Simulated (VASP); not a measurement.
# CoSi with r2SCAN: from relaxation to properties, part 7 of 7

Wanted: the relaxed cell of CoSi and its properties. The start is a cell from a database of measured crystal structures.

VASP 6.6.1; r2SCAN, spin-polarised from a ferromagnetic start; plane waves and PAW (Co, Si).

Still holding for the runs below: The k-mesh is coarse for a metal.

So far. Step 13 (Volume scan with r2SCAN (run 6)): The run ends at a pressure of -9.11 GPa, with forces up to 0.083 eV/Å. Step 14 (Volume scan with r2SCAN (run 7)): The pressure falls from -9.11 to -12.92 GPa. The parabola predicted -12.80 GPa, +0.12 GPa off.

The database entry behind the starting cell differs from later determinations by our own check (0.1 to 0.3 % short, probably kX units), so it need not match the best structure at ambient conditions.

## Step 15: The series together

Times are for 4 MPI ranks of Intel Xeon Platinum 8375C at 2.90GHz (Ice Lake), shared host. The runs compared:

| no. | volume scale | energy above the lowest point (meV/atom) | pressure (GPa) | time | memory (GiB) |
| --- | --- | --- | --- | --- | --- |
| 1 | 0.94 | 35.23 | 17.93 | 59 s | 0.79 |
| 2 | 0.96 | 15.35 | 11.25 | 66 s | 0.77 |
| 3 | 0.98 | 3.93 | 5.282 | 58 s | 0.77 |
| 4 | 1 | 0 | -0.07158 | 80 s | 0.84 |
| 5 | 1.02 | 2.69 | -4.847 | 75 s | 0.85 |
| 6 | 1.04 | 11.31 | -9.108 | 75 s | 0.85 |
| 7 | 1.06 | 25.28 | -12.92 | 84 s | 0.84 |

## Step 16: Fit for r2SCAN

This step: Birch-Murnaghan fit, r2SCAN; plane waves and PAW (VASP 6.6.1).

No new run; the numbers come from the runs before.

Numbers from this step:

```yaml
pressure_derivative_of_the_bulk_modulus: 4.801
r_m_s_error_of_the_fit: 1.39e-5 eV/atom
minimum_inside_the_sampled_range: yes
bulk_modulus: 251.7 GPa
equilibrium_volume_of_the_fit: 10.53 Å³/atom
```

Table of energy above the fitted minimum by volume:

| volume (Å³/atom) | energy above the fitted minimum (eV/atom) |
| --- | --- |
| 9.886 | 0.0353 |
| 10.097 | 0.0154 |
| 10.307 | 0.00397 |
| 10.517 | 4.0e-5 |
| 10.728 | 0.00273 |
| 10.938 | 0.0114 |
| 11.148 | 0.0253 |

The fitted volume lies +0.15 % from the relaxed one. At a finite cutoff and mesh the minimum of the energy and the zero of the stress don't quite coincide, and the relaxation stops at a threshold. The atoms bear forces along the scan, since they were held; freeing them would lower the modulus.

## Step 17: Total energy, forces and stress (r2SCAN), changed input

This step: r2SCAN, spin-polarised from a ferromagnetic start; plane waves and PAW (Co, Si) (VASP 6.6.1).

A single point gives energy, forces and stress at these settings. Some settings are moved from the usual, to see what they do.

INCAR

```
SYSTEM = CoSi
PREC = Single
ENCUT = 400
EDIFF = 1E-06
NELM = 100
ISMEAR = 0
SIGMA = 0.05
LREAL = .FALSE.
ALGO = Normal
METAGGA = R2SCAN
LASPH = .TRUE.
NBANDS = 43
ISPIN = 2
MAGMOM = 2 2 2 2 0 0 0 0
LMAXMIX = 4
LORBIT = 11
LWAVE = .FALSE.
LCHARG = .FALSE.
KPAR = 4
ISIF = 2
```

POSCAR

```
CoSi
1.0
    4.3819223928      0.0000000000      0.0000000000
    0.0000000000      4.3819223928      0.0000000000
    0.0000000000      0.0000000000      4.3819223928
Co Si
4 4
Direct
    0.1457834734      0.1457834734      0.1457834734
    0.3542165266      0.8542165266      0.6457834734
    0.6457834734      0.3542165266      0.8542165266
    0.8542165266      0.6457834734      0.3542165266
    0.8436127165      0.8436127165      0.8436127165
    0.6563872835      0.1563872835      0.3436127165
    0.3436127165      0.6563872835      0.1563872835
    0.1563872835      0.3436127165      0.6563872835
```

KPOINTS

```
Automatic mesh
0
Gamma
3 3 3
0 0 0
```

The projector-augmented-wave data sets are Co and Si (PBE family, release 64).

Started as:

```bash
$ mpirun -np 4 vasp_std
```

What it wrote:

```text
[... set-up lines as in an earlier step ...]
 entering main loop
       N       E                     dE             d eps       ncg     rms          rms(c)
DAV:   1     0.288628905379E+03    0.28863E+03   -0.18422E+04   688   0.118E+03
DAV:   2    -0.741548801780E+02   -0.36278E+03   -0.33521E+03   688   0.297E+02
DAV:   3    -0.102405139354E+03   -0.28250E+02   -0.26347E+02   785   0.983E+01
DAV:   4    -0.103226723166E+03   -0.82158E+00   -0.81677E+00   797   0.163E+01
DAV:   5    -0.103255331870E+03   -0.28609E-01   -0.28588E-01   909   0.274E+00    0.337E+01
DAV:   7    -0.915269357775E+02    0.12573E+02   -0.32414E+01   792   0.858E+01    0.893E+00
DAV:   8    -0.920561299150E+02   -0.52919E+00   -0.30402E+00   936   0.107E+01    0.499E+00
DAV:   9    -0.920032461287E+02    0.52884E-01   -0.31912E-01   936   0.652E+00    0.213E+00
DAV:  10    -0.920099821477E+02   -0.67360E-02   -0.74964E-02   914   0.279E+00    0.706E-01
DAV:  11    -0.920107806405E+02   -0.79849E-03   -0.79192E-03  1068   0.110E+00    0.309E-01
DAV:  12    -0.920116911408E+02   -0.91050E-03   -0.20825E-03   880   0.548E-01    0.138E-01
DAV:  13    -0.920117513323E+02   -0.60192E-04   -0.45566E-04  1042   0.222E-01    0.654E-02
DAV:  14    -0.920118016661E+02   -0.50334E-04   -0.10564E-04   791   0.121E-01    0.298E-02
DAV:  15    -0.920118141669E+02   -0.12501E-04   -0.11679E-05   906   0.306E-02    0.745E-03
DAV:  16    -0.920118152574E+02   -0.10905E-05   -0.22221E-06   490   0.162E-02    0.222E-03
DAV:  17    -0.920118154186E+02   -0.16118E-06   -0.36211E-07   389   0.416E-03
   1 F= -.92011815E+02 E0= -.92010387E+02  d E =-.285669E-02  mag=     0.0002
```

Run time: 39 s. Hardware: 4 MPI ranks of Intel Xeon Platinum 8375C at 2.90GHz (Ice Lake), shared host; peak memory 0.56 GiB.

From OUTCAR (step 17):

```text
   k-points           NKPTS =      4   k-points in BZ     NKDIM =      4   number of bands    NBANDS=     43

   NELECT =      52.0000    total number of electrons

 E-fermi :  12.5646

 spin component 1
 k-point     1 :       0.0000    0.0000    0.0000
  band No.  band energies     occupation
    ...
     23      11.6697      1.00000
     24      11.6697      1.00000
     25      12.5492      0.66832
     26      12.5492      0.66832
     27      12.5492      0.66832
     28      15.4127      0.00000
     29      15.4127      0.00000
     30      15.4127      0.00000
     31      15.6931      0.00000
     32      15.6931      0.00000
    ...

 k-point     2 :       0.3333    0.0000    0.0000
  band No.  band energies     occupation
    ...
     22      11.5000      1.00000
     23      11.7283      1.00000
     24      11.8376      1.00000
     25      12.1141      1.00000
     26      12.2416      1.00000
     27      13.4799      0.00000
     28      14.0846      0.00000
     29      14.3323      0.00000
     30      14.4754      0.00000
     31      15.7719      0.00000
    ...

  Total       -0.0540099     -0.0540099     -0.0540099      0.0000000      0.0000000      0.0000000
  in kB       -1.0284665     -1.0284665     -1.0284665      0.0000000      0.0000000      0.0000000
  external PRESSURE =      -1.0284665 kB  Pullay stress =       0.0000000 kB

 POSITION                                       TOTAL-FORCE (eV/Angst)
 -----------------------------------------------------------------------------------
      0.63881      0.63881      0.63881         0.016985      0.016985      0.016985
      1.55215      3.74311      2.82977        -0.016985     -0.016985      0.016985
      2.82977      1.55215      3.74311         0.016985     -0.016985     -0.016985
      3.74311      2.82977      1.55215        -0.016985      0.016985     -0.016985
      3.69665      3.69665      3.69665         0.014307      0.014307      0.014307
      2.87624      0.68528      1.50568        -0.014307     -0.014307      0.014307
      1.50568      2.87624      0.68528         0.014307     -0.014307     -0.014307
      0.68528      1.50568      2.87624        -0.014307      0.014307     -0.014307
 -----------------------------------------------------------------------------------
    total drift:                                0.000012     -0.000026     -0.000000

  FREE ENERGIE OF THE ION-ELECTRON SYSTEM (eV)
  ---------------------------------------------------
  free  energy   TOTEN  =       -92.0118154186 eV

  energy  without entropy=      -92.0089587250  energy(sigma->0) =      -92.01038707

 magnetization (x)
# of ion       s       p       d       tot
------------------------------------------
    1        0.000  -0.000   0.000   0.000
    2        0.000  -0.000   0.000   0.000
    3        0.000  -0.000   0.000   0.000
    4        0.000  -0.000   0.000   0.000
    5       -0.000  -0.000   0.000  -0.000
    6       -0.000  -0.000   0.000  -0.000
    7       -0.000  -0.000   0.000  -0.000
    8       -0.000  -0.000   0.000  -0.000
--------------------------------------------------
tot          0.000  -0.000   0.001   0.000

[... 6 parts as in an earlier step ...]

[... 11 further parts left out ...]
```

The run converged; its settings lie outside those of the reference runs, so its numbers are set aside.

Against the sound run on this cell (volume scan with r2SCAN) the energy at zero smearing moves by -6.2 meV an atom and the pressure by -0.03 GPa.

Settings moved from the usual: k-mesh = 3×3×3 and PREC = Single.

The mesh holds 4 irreducible points against 11. PREC = Single changes the FFT grids.

## Step 18: What came out

- relaxed volume: 10.52 Å³/atom
- relaxed conventional cell a, b, c: 4.382, 4.382, 4.382 Å
- space group after relaxing, within 0.02 Å: P2_13 (No. 198)
- moment of the cell (8×8×8 mesh): 0 μB
- band gap: none, a metal
- DOS at the Fermi level: 1.06 states/eV/cell
- largest field gradient Vzz: -24.66 V/Å² on Si5
- bulk modulus from the fit: 252 GPa
- volume from the fit: 10.5 Å³/atom

In words: With r2SCAN, CoSi relaxes to 10.52 Å³/atom in space group P2_13, comes out as a metal, loses the moments it was started with and has a bulk modulus of 252 GPa at fixed shape and positions, an upper bound. Against the listed cell the volume lies -3.7 %. Bands along the symmetry lines (r2SCAN): Of the bands kept, 2 cross the Fermi level on this path. Only the typed magnetic starts were tried, so the magnetic ground state may differ and with it the other results. No search among competing phases was made, and a listed structure need not be the one stable at ambient conditions. All values are for a static lattice at zero temperature.

[Lines on the potential files, build, host, timing and source positions are cut from VASP's logs without a mark.]

[Logs are printed without paths, hosts, clocks, repeated set-up lines and the standing remarks that a program may print on its own settings, such as how far it seeks lower states.]

[Hosts, paths, dates, database ids (printed as entryN), source tags and the programs' standing remarks are cut or masked in the printed files.]

[A measured line is paired with the nearest computed mode of its activity, which favours agreement.]

[In band tables of VASP the shares of atoms and orbitals are scaled to a sum of 1 inside the atoms' spheres.]
